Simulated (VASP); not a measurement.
# MnS (Fm-3m) in VASP: single point with PBEsol+U

Aim: the single point of MnS with PBEsol+U.

Everything below comes from runs of VASP 6.6.1. Logs are shortened: lines on timing, memory, paths and dates and some standing lists are left out, and cuts for length are marked.

### 1 The cell of the first run

It takes space group Fm-3m (No. 225, cubic). Conventional cell: a = 5.209 Å, b = 5.209 Å, c = 5.209 Å, α = 90.00°, β = 90.00°, γ = 90.00°. Within 3.4 Å of Mn (site symmetry m-3m) lie 6 S at 2.60 Å. Within 3.4 Å of S (site symmetry m-3m) lie 6 Mn at 2.60 Å.

### 2 Single point, PBEsol+U, collinear spin, antiferromagnetic start

The input, INCAR:

```
SYSTEM = MnS
ALGO = Normal ; EDIFF = 1E-6
ENCUT = 520 ; GGA = PS
ISIF = 2 ; ISMEAR = -1
ISPIN = 2 ; LASPH = .TRUE.
LCHARG = .FALSE. ; LDAU = .TRUE.
LDAUJ = 0 0 ; LDAUL = 2 -1
LDAUPRINT = 1 ; LDAUTYPE = 2
LDAUU = 4 0 ; LMAXMIX = 4
LORBIT = 11 ; LREAL = .FALSE.
LWAVE = .FALSE. ; MAGMOM = 4.41 -4.41 0 0
NBANDS = 31 ; NELM = 150
PREC = Accurate ; SIGMA = 0.05
```

The input, KPOINTS:

```
k-points
0
G
  6 6 3
  0 0 0
```

The input, POSCAR:

```
MnS
1.0
    0.0000000000      2.6045000000      2.6045000000
    2.6045000000      0.0000000000      2.6045000000
    5.2090000000      5.2090000000      0.0000000000
Mn S
2 2
Direct
    0.0000000000      0.0000000000      0.0000000000
    0.0000000000      0.0000000000      0.5000000000
    0.5000000000      0.5000000000      0.2500000000
    0.5000000000      0.5000000000      0.7500000000
```

Potentials or basis: VASP PAW PBE potentials, release 64 (Mn_pv, S).

On the command line:

```bash
$ cat potpaw_PBE.64/Mn_pv/POTCAR potpaw_PBE.64/S/POTCAR > POTCAR
$ mpirun -np 1 vasp_std > vasp.out
```

OUTCAR:

```text
SYSTEM = MnS
   EDIFF = 1E-6
   ENCUT = 520
   GGA = PS
   ISIF = 2
   ISMEAR = -1
   ISPIN = 2
   LASPH = .TRUE.
   LORBIT = 11
   LREAL = .FALSE.
   NELM = 150
   PREC = Accurate

 ion  position               nearest neighbor table
   1  0.000  0.000  0.000-   4 2.60   3 2.60   4 2.60   3 2.60   4 2.60   3 2.60
   2  0.000  0.000  0.500-   3 2.60   3 2.60   4 2.60   3 2.60   4 2.60   4 2.60
   3  0.500  0.500  0.250-   1 2.60   1 2.60   2 2.60   1 2.60   2 2.60   2 2.60
   4  0.500  0.500  0.750-   2 2.60   1 2.60   2 2.60   1 2.60   2 2.60   1 2.60

  LATTYP: Found a trigonal (rhomboedric) cell.
 ALAT       =     6.3796960351
 COS(alpha) =     0.8333333333

  Lattice vectors:

 A1 = (   5.2090000000,   2.6045000000,  -2.6045000000)
 A2 = (   2.6045000000,   2.6045000000,  -5.2090000000)
 A3 = (   2.6045000000,   5.2090000000,  -2.6045000000)

Analysis of symmetry for initial positions (statically):
=====================================================================
 Subroutine PRICEL returns following result:

  LATTYP: Found a face centered cubic cell.
 ALAT       =     5.2090000000
[... 12 lines left out ...]
 Subroutine GETGRP returns: Found 12 space group operations
 (whereof 12 operations were pure point group operations)
 out of a pool of 12 trial point group operations.

The static configuration has the point symmetry D_3d.

Analysis of symmetry for dynamics (positions and initial velocities):
=====================================================================
 Subroutine PRICEL returns following result:

  LATTYP: Found a face centered cubic cell.
 ALAT       =     5.2090000000
[... 12 lines left out ...]
 Subroutine GETGRP returns: Found 12 space group operations
 (whereof 12 operations were pure point group operations)
 out of a pool of 12 trial point group operations.

The dynamic configuration has the point symmetry D_3d.

Analysis of structural, dynamic, and magnetic symmetry:
=====================================================================
 Subroutine PRICEL returns following result:

  LATTYP: Found a face centered cubic cell.
 ALAT       =     5.2090000000
[... 12 lines left out ...]
 Subroutine GETGRP returns: Found 12 space group operations
 (whereof 12 operations were pure point group operations)
 out of a pool of 12 trial point group operations.

The overall configuration has the point symmetry D_3d.

 Subroutine INISYM returns: Found 12 space group operations
 (whereof 12 operations are pure point group operations),
 and found     2 'primitive' translations

----------------------------------------------------------------------------------------

                                     Primitive cell

  volume of cell :      35.3348

  direct lattice vectors                    reciprocal lattice vectors
     0.000000000  2.604500000  2.604500000    -0.191975427  0.191975427  0.191975427
     2.604500000  0.000000000  2.604500000     0.191975427 -0.191975427  0.191975427
     2.604500000  2.604500000  0.000000000     0.191975427  0.191975427 -0.191975427

  length of vectors
     3.683319223  3.683319223  3.683319223     0.332511194  0.332511194  0.332511194

  position of ions in fractional coordinates (direct lattice)
     0.000000000  0.000000000  0.000000000
     0.500000000  0.500000000  0.500000000

  ion indices of the primitive-cell ions
   primitive index   ion index
                 1           1
                 2           3

----------------------------------------------------------------------------------------

 KPOINTS: k-points

Automatic generation of k-mesh.
 Grid dimensions read from file:
 generate k-points for:    6    6    3

 Generating k-lattice:

  Cartesian coordinates                     Fractional coordinates (reciprocal lattice)
    -0.031995905  0.031995905  0.031995905     0.166666667  0.000000000  0.000000000
     0.031995905 -0.031995905  0.031995905     0.000000000  0.166666667  0.000000000
     0.031995905  0.031995905 -0.031995905     0.000000000  0.000000000  0.333333333

  Length of vectors
     0.055418532  0.055418532  0.055418532

  Shift w.r.t. Gamma in fractional coordinates (k-lattice)
     0.000000000  0.000000000  0.000000000

[... 93 lines left out ...]
   LEPSILON=     F    determine dielectric tensor
   LRPA    =     F    only Hartree local field effects (RPA)
 spin polarized calculation
  energy-cutoff  :      520.00
  volume of cell :       70.67
 maximum number of plane-waves:      1912
   NGX = 13   NGY = 13   NGZ = 27

 number of electron      37.9999977 magnetization      -0.0000000

atom =   1  type =  1  l = 2

 onsite density matrix

spin component  1

  0.9304 -0.0001 -0.0010 -0.0001  0.0000
 -0.0001  0.9304 -0.0005  0.0001  0.0009
 -0.0010 -0.0005  0.9516 -0.0005  0.0000
 -0.0001  0.0001 -0.0005  0.9304 -0.0009
  0.0000  0.0009  0.0000 -0.0009  0.9516

spin component  2

  0.0165 -0.0000  0.0009 -0.0000 -0.0000
 -0.0000  0.0165  0.0004  0.0000 -0.0007
  0.0009  0.0004  0.0905  0.0004  0.0000
 -0.0000  0.0000  0.0004  0.0165  0.0007
 -0.0000 -0.0007  0.0000  0.0007  0.0905

 occupancies and eigenvectors

  o =  0.0164  v =  0.0000  0.0000  0.0000  0.0000  0.0000  0.7610  0.6366 -0.0132  0.1243  0.0051      0.0000  0.0000  0.0000  0.0000  0.0000  0.0000  0.0000  0.0000  0.0000  0.0000
  o =  0.0164  v =  0.0000  0.0000  0.0000  0.0000  0.0000 -0.2958  0.5111  0.0051 -0.8069  0.0132      0.0000  0.0000  0.0000  0.0000  0.0000  0.0000  0.0000  0.0000  0.0000  0.0000
  o =  0.0165  v =  0.0000  0.0000  0.0000  0.0000  0.0000  0.5774 -0.5774  0.0000 -0.5774  0.0000      0.0000  0.0000  0.0000  0.0000  0.0000  0.0000  0.0000  0.0000  0.0000  0.0000
  o =  0.0905  v =  0.0000  0.0000  0.0000  0.0000  0.0000  0.0005  0.0103  0.0415 -0.0098 -0.9990      0.0000  0.0000  0.0000  0.0000  0.0000  0.0000  0.0000  0.0000  0.0000  0.0000
  o =  0.0905  v =  0.0000  0.0000  0.0000  0.0000  0.0000 -0.0116 -0.0054 -0.9990 -0.0062 -0.0415      0.0000  0.0000  0.0000  0.0000  0.0000  0.0000  0.0000  0.0000  0.0000  0.0000
  o =  0.9303  v =  0.7103  0.0089  0.0499  0.7015  0.0281  0.0000  0.0000  0.0000  0.0000  0.0000      0.0000  0.0000  0.0000  0.0000  0.0000  0.0000  0.0000  0.0000  0.0000  0.0000
  o =  0.9303  v =  0.3999  0.8151  0.0281 -0.4152 -0.0499  0.0000  0.0000  0.0000  0.0000  0.0000      0.0000  0.0000  0.0000  0.0000  0.0000  0.0000  0.0000  0.0000  0.0000  0.0000
  o =  0.9306  v =  0.5774 -0.5774 -0.0000 -0.5774  0.0000  0.0000  0.0000  0.0000  0.0000  0.0000      0.0000  0.0000  0.0000  0.0000  0.0000  0.0000  0.0000  0.0000  0.0000  0.0000
  o =  0.9517  v = -0.0467 -0.0234  0.9984 -0.0234 -0.0000  0.0000  0.0000  0.0000  0.0000  0.0000      0.0000  0.0000  0.0000  0.0000  0.0000  0.0000  0.0000  0.0000  0.0000  0.0000
  o =  0.9517  v =  0.0000  0.0405  0.0000 -0.0405  0.9984  0.0000  0.0000  0.0000  0.0000  0.0000      0.0000  0.0000  0.0000  0.0000  0.0000  0.0000  0.0000  0.0000  0.0000  0.0000

atom =   2  type =  1  l = 2

 onsite density matrix

spin component  1

  0.0165 -0.0000  0.0009 -0.0000  0.0000
 -0.0000  0.0165  0.0004  0.0000 -0.0007
  0.0009  0.0004  0.0905  0.0004 -0.0000
 -0.0000  0.0000  0.0004  0.0165  0.0007
  0.0000 -0.0007 -0.0000  0.0007  0.0905

spin component  2

  0.9304 -0.0001 -0.0010 -0.0001 -0.0000
 -0.0001  0.9304 -0.0005  0.0001  0.0009
 -0.0010 -0.0005  0.9516 -0.0005  0.0000
 -0.0001  0.0001 -0.0005  0.9304 -0.0009
 -0.0000  0.0009  0.0000 -0.0009  0.9516

 occupancies and eigenvectors

  o =  0.0164  v = -0.8084 -0.3050  0.0140 -0.5033  0.0020  0.0000  0.0000  0.0000  0.0000  0.0000      0.0000  0.0000  0.0000  0.0000  0.0000  0.0000  0.0000  0.0000  0.0000  0.0000
  o =  0.0164  v =  0.1145  0.7573 -0.0020 -0.6428  0.0140  0.0000  0.0000  0.0000  0.0000  0.0000      0.0000  0.0000  0.0000  0.0000  0.0000  0.0000  0.0000  0.0000  0.0000  0.0000
  o =  0.0165  v = -0.5774  0.5774 -0.0000  0.5774  0.0000  0.0000  0.0000  0.0000  0.0000  0.0000      0.0000  0.0000  0.0000  0.0000  0.0000  0.0000  0.0000  0.0000  0.0000  0.0000
  o =  0.0905  v = -0.0005  0.0098 -0.0430 -0.0103 -0.9990  0.0000  0.0000  0.0000  0.0000  0.0000      0.0000  0.0000  0.0000  0.0000  0.0000  0.0000  0.0000  0.0000  0.0000  0.0000
  o =  0.0905  v =  0.0116  0.0062  0.9990  0.0054 -0.0430  0.0000  0.0000  0.0000  0.0000  0.0000      0.0000  0.0000  0.0000  0.0000  0.0000  0.0000  0.0000  0.0000  0.0000  0.0000
  o =  0.9303  v =  0.0000  0.0000  0.0000  0.0000  0.0000  0.7769  0.6023  0.0546  0.1746 -0.0173      0.0000  0.0000  0.0000  0.0000  0.0000  0.0000  0.0000  0.0000  0.0000  0.0000
  o =  0.9303  v =  0.0000  0.0000  0.0000  0.0000  0.0000 -0.2469  0.5493 -0.0173 -0.7962 -0.0546      0.0000  0.0000  0.0000  0.0000  0.0000  0.0000  0.0000  0.0000  0.0000  0.0000
  o =  0.9306  v =  0.0000  0.0000  0.0000  0.0000  0.0000  0.5774 -0.5774 -0.0000 -0.5774 -0.0000      0.0000  0.0000  0.0000  0.0000  0.0000  0.0000  0.0000  0.0000  0.0000  0.0000
  o =  0.9517  v =  0.0000  0.0000  0.0000  0.0000  0.0000 -0.0467 -0.0234  0.9984 -0.0234 -0.0000      0.0000  0.0000  0.0000  0.0000  0.0000  0.0000  0.0000  0.0000  0.0000  0.0000
  o =  0.9517  v =  0.0000  0.0000  0.0000  0.0000  0.0000  0.0000  0.0405  0.0000 -0.0405  0.9984      0.0000  0.0000  0.0000  0.0000  0.0000  0.0000  0.0000  0.0000  0.0000  0.0000

 number of electron      37.9999977 magnetization       0.0000000

 Free energy of the ion-electron system (eV)
  ---------------------------------------------------
  ext. energy  EPLUGINS =         0.00000000
  ---------------------------------------------------
  free energy    TOTEN  =       -27.50647794 eV

  energy without entropy =      -27.50647794  energy(sigma->0) =      -27.50647794

 E-fermi :   6.8233     XC(G=0): -10.7797

 val. band max:        5.6243324384   @ k =   0.0000   0.0000   0.3333
 cond. band min:       7.8894032797   @ k =   0.5000   0.0000   0.0000
 fundamental gap:      2.2650708413
 Fermi energy:         6.8232885448

 spin component 1

 k-point     1 :       0.0000    0.0000    0.0000
  band No.  band energies     occupation
      1     -44.1163      1.00000
      2     -44.1126      1.00000
      3     -44.1126      1.00000
      4     -39.3391      1.00000
      5     -39.3391      1.00000
      6     -39.3369      1.00000
[... 533 lines left out ...]
     30      14.6707      0.00000
     31      14.8649      0.00000
 Fermi energy:         6.8232885448

 spin component 2

 k-point     1 :       0.0000    0.0000    0.0000
  band No.  band energies     occupation
      1     -44.1163      1.00000
      2     -44.1126      1.00000
      3     -44.1126      1.00000
      4     -39.3391      1.00000
      5     -39.3391      1.00000
      6     -39.3369      1.00000
[... 533 lines left out ...]
     30      14.6707      0.00000
     31      14.8649      0.00000

------------------------ aborting loop because EDIFF is reached ----------------------------------------

  FORCE on cell =-STRESS in cart. coord.  units (eV):
  Direction    XX          YY          ZZ          XY          YZ          ZX
  --------------------------------------------------------------------------------------
  -------------------------------------------------------------------------------------
  Total       -0.4833215     -0.4833215     -0.4833215     -0.0822462      0.0822462      0.0822462
  in kB      -10.9575541    -10.9575541    -10.9575541     -1.8646335      1.8646335      1.8646335
  external PRESSURE =     -10.9575541 kB  Pullay stress =       0.0000000 kB

 VOLUME and BASIS-vectors are now :
 -----------------------------------------------------------------------------
  energy-cutoff  :      520.00
  volume of cell :       70.67
      direct lattice vectors                 reciprocal lattice vectors
     0.000000000  2.604500000  2.604500000    -0.191975427  0.191975427  0.191975427
     2.604500000  0.000000000  2.604500000     0.191975427 -0.191975427  0.191975427
     5.209000000  5.209000000  0.000000000     0.095987714  0.095987714 -0.095987714

 POSITION                                       TOTAL-FORCE (eV/Angst)
 -----------------------------------------------------------------------------------
      0.00000      0.00000      0.00000        -0.000000     -0.000000      0.000000
      2.60450      2.60450      0.00000         0.000000      0.000000     -0.000000
      2.60450      2.60450      2.60450        -0.000000     -0.000000      0.000000
      5.20900      5.20900      2.60450        -0.000000      0.000000     -0.000000
 -----------------------------------------------------------------------------------
    total drift:                                0.000000      0.000000      0.000000

  FREE ENERGIE OF THE ION-ELECTRON SYSTEM (eV)
  ---------------------------------------------------
  free  energy   TOTEN  =       -27.5064779419 eV

  energy  without entropy=      -27.5064779419  energy(sigma->0) =      -27.50647794

 total charge

# of ion       s       p       d       tot
------------------------------------------
    1        0.218   6.170   4.907  11.295
    2        0.218   6.170   4.907  11.295
    3        1.315   2.431   0.000   3.746
    4        1.315   2.431   0.000   3.746
--------------------------------------------------
tot          3.066  17.203   9.813  30.083

 magnetization (x)

# of ion       s       p       d       tot
------------------------------------------
    1        0.024   0.021   4.455   4.500
    2       -0.024  -0.021  -4.455  -4.500
    3        0.000   0.000   0.000   0.000
    4        0.000   0.000   0.000   0.000
--------------------------------------------------
tot         -0.000   0.000   0.000  -0.000
```

Wall time 51 s (1 thread of Intel Xeon Platinum 8375C at 2.90GHz (Ice Lake), shared host); peak memory 0.24 GiB.

Results:

```
Free energy                                           : -27.5065 eV
Pressure                                              : -1.1 GPa
Band gap on the k mesh                                : 2.27 eV
Net moment                                            : 0.00 μB per cell
Site moments                                          : Mn +4.50, -4.50; S +0.00 μB
Valence electrons inside the program's atomic spheres : Mn 11.29; S 3.75
```

Levels at points of the mesh, in eV from the valence-band top:
Spin up:
```tsv
k point	band 16	band 17	band 18	band 19	band 20	band 21	band 22	band 23
(0.00, 0.00, 0.00)	-0.79	-0.64	-0.64	-0.64	3.07	3.32	3.32	3.40
(0.50, 0.00, 0.00)	-2.26	-2.26	-0.66	-0.43	2.27	2.46	3.94	4.10
```
Spin down:
```tsv
k point	band 17	band 18	band 19	band 20	band 21	band 22
(0.00, 0.00, 0.00)	-0.64	-0.64	-0.64	3.07	3.32	3.32
(0.50, 0.00, 0.00)	-2.26	-0.66	-0.43	2.27	2.46	3.94
```

Eigenvalues of the final occupation matrices:
```tsv
site	spin	trace	eigenvalues
site 1 d	1	4.69	0.93 0.93 0.93 0.95 0.95
site 1 d	2	0.23	0.02 0.02 0.02 0.09 0.09
site 2 d	1	0.23	0.02 0.02 0.02 0.09 0.09
site 2 d	2	4.69	0.93 0.93 0.93 0.95 0.95
```

Caveat: the antiferromagnetic order is the one typed at the start, and another may lie lower; the PAW data sets were made with another functional, which shifts forces and pressure a little.
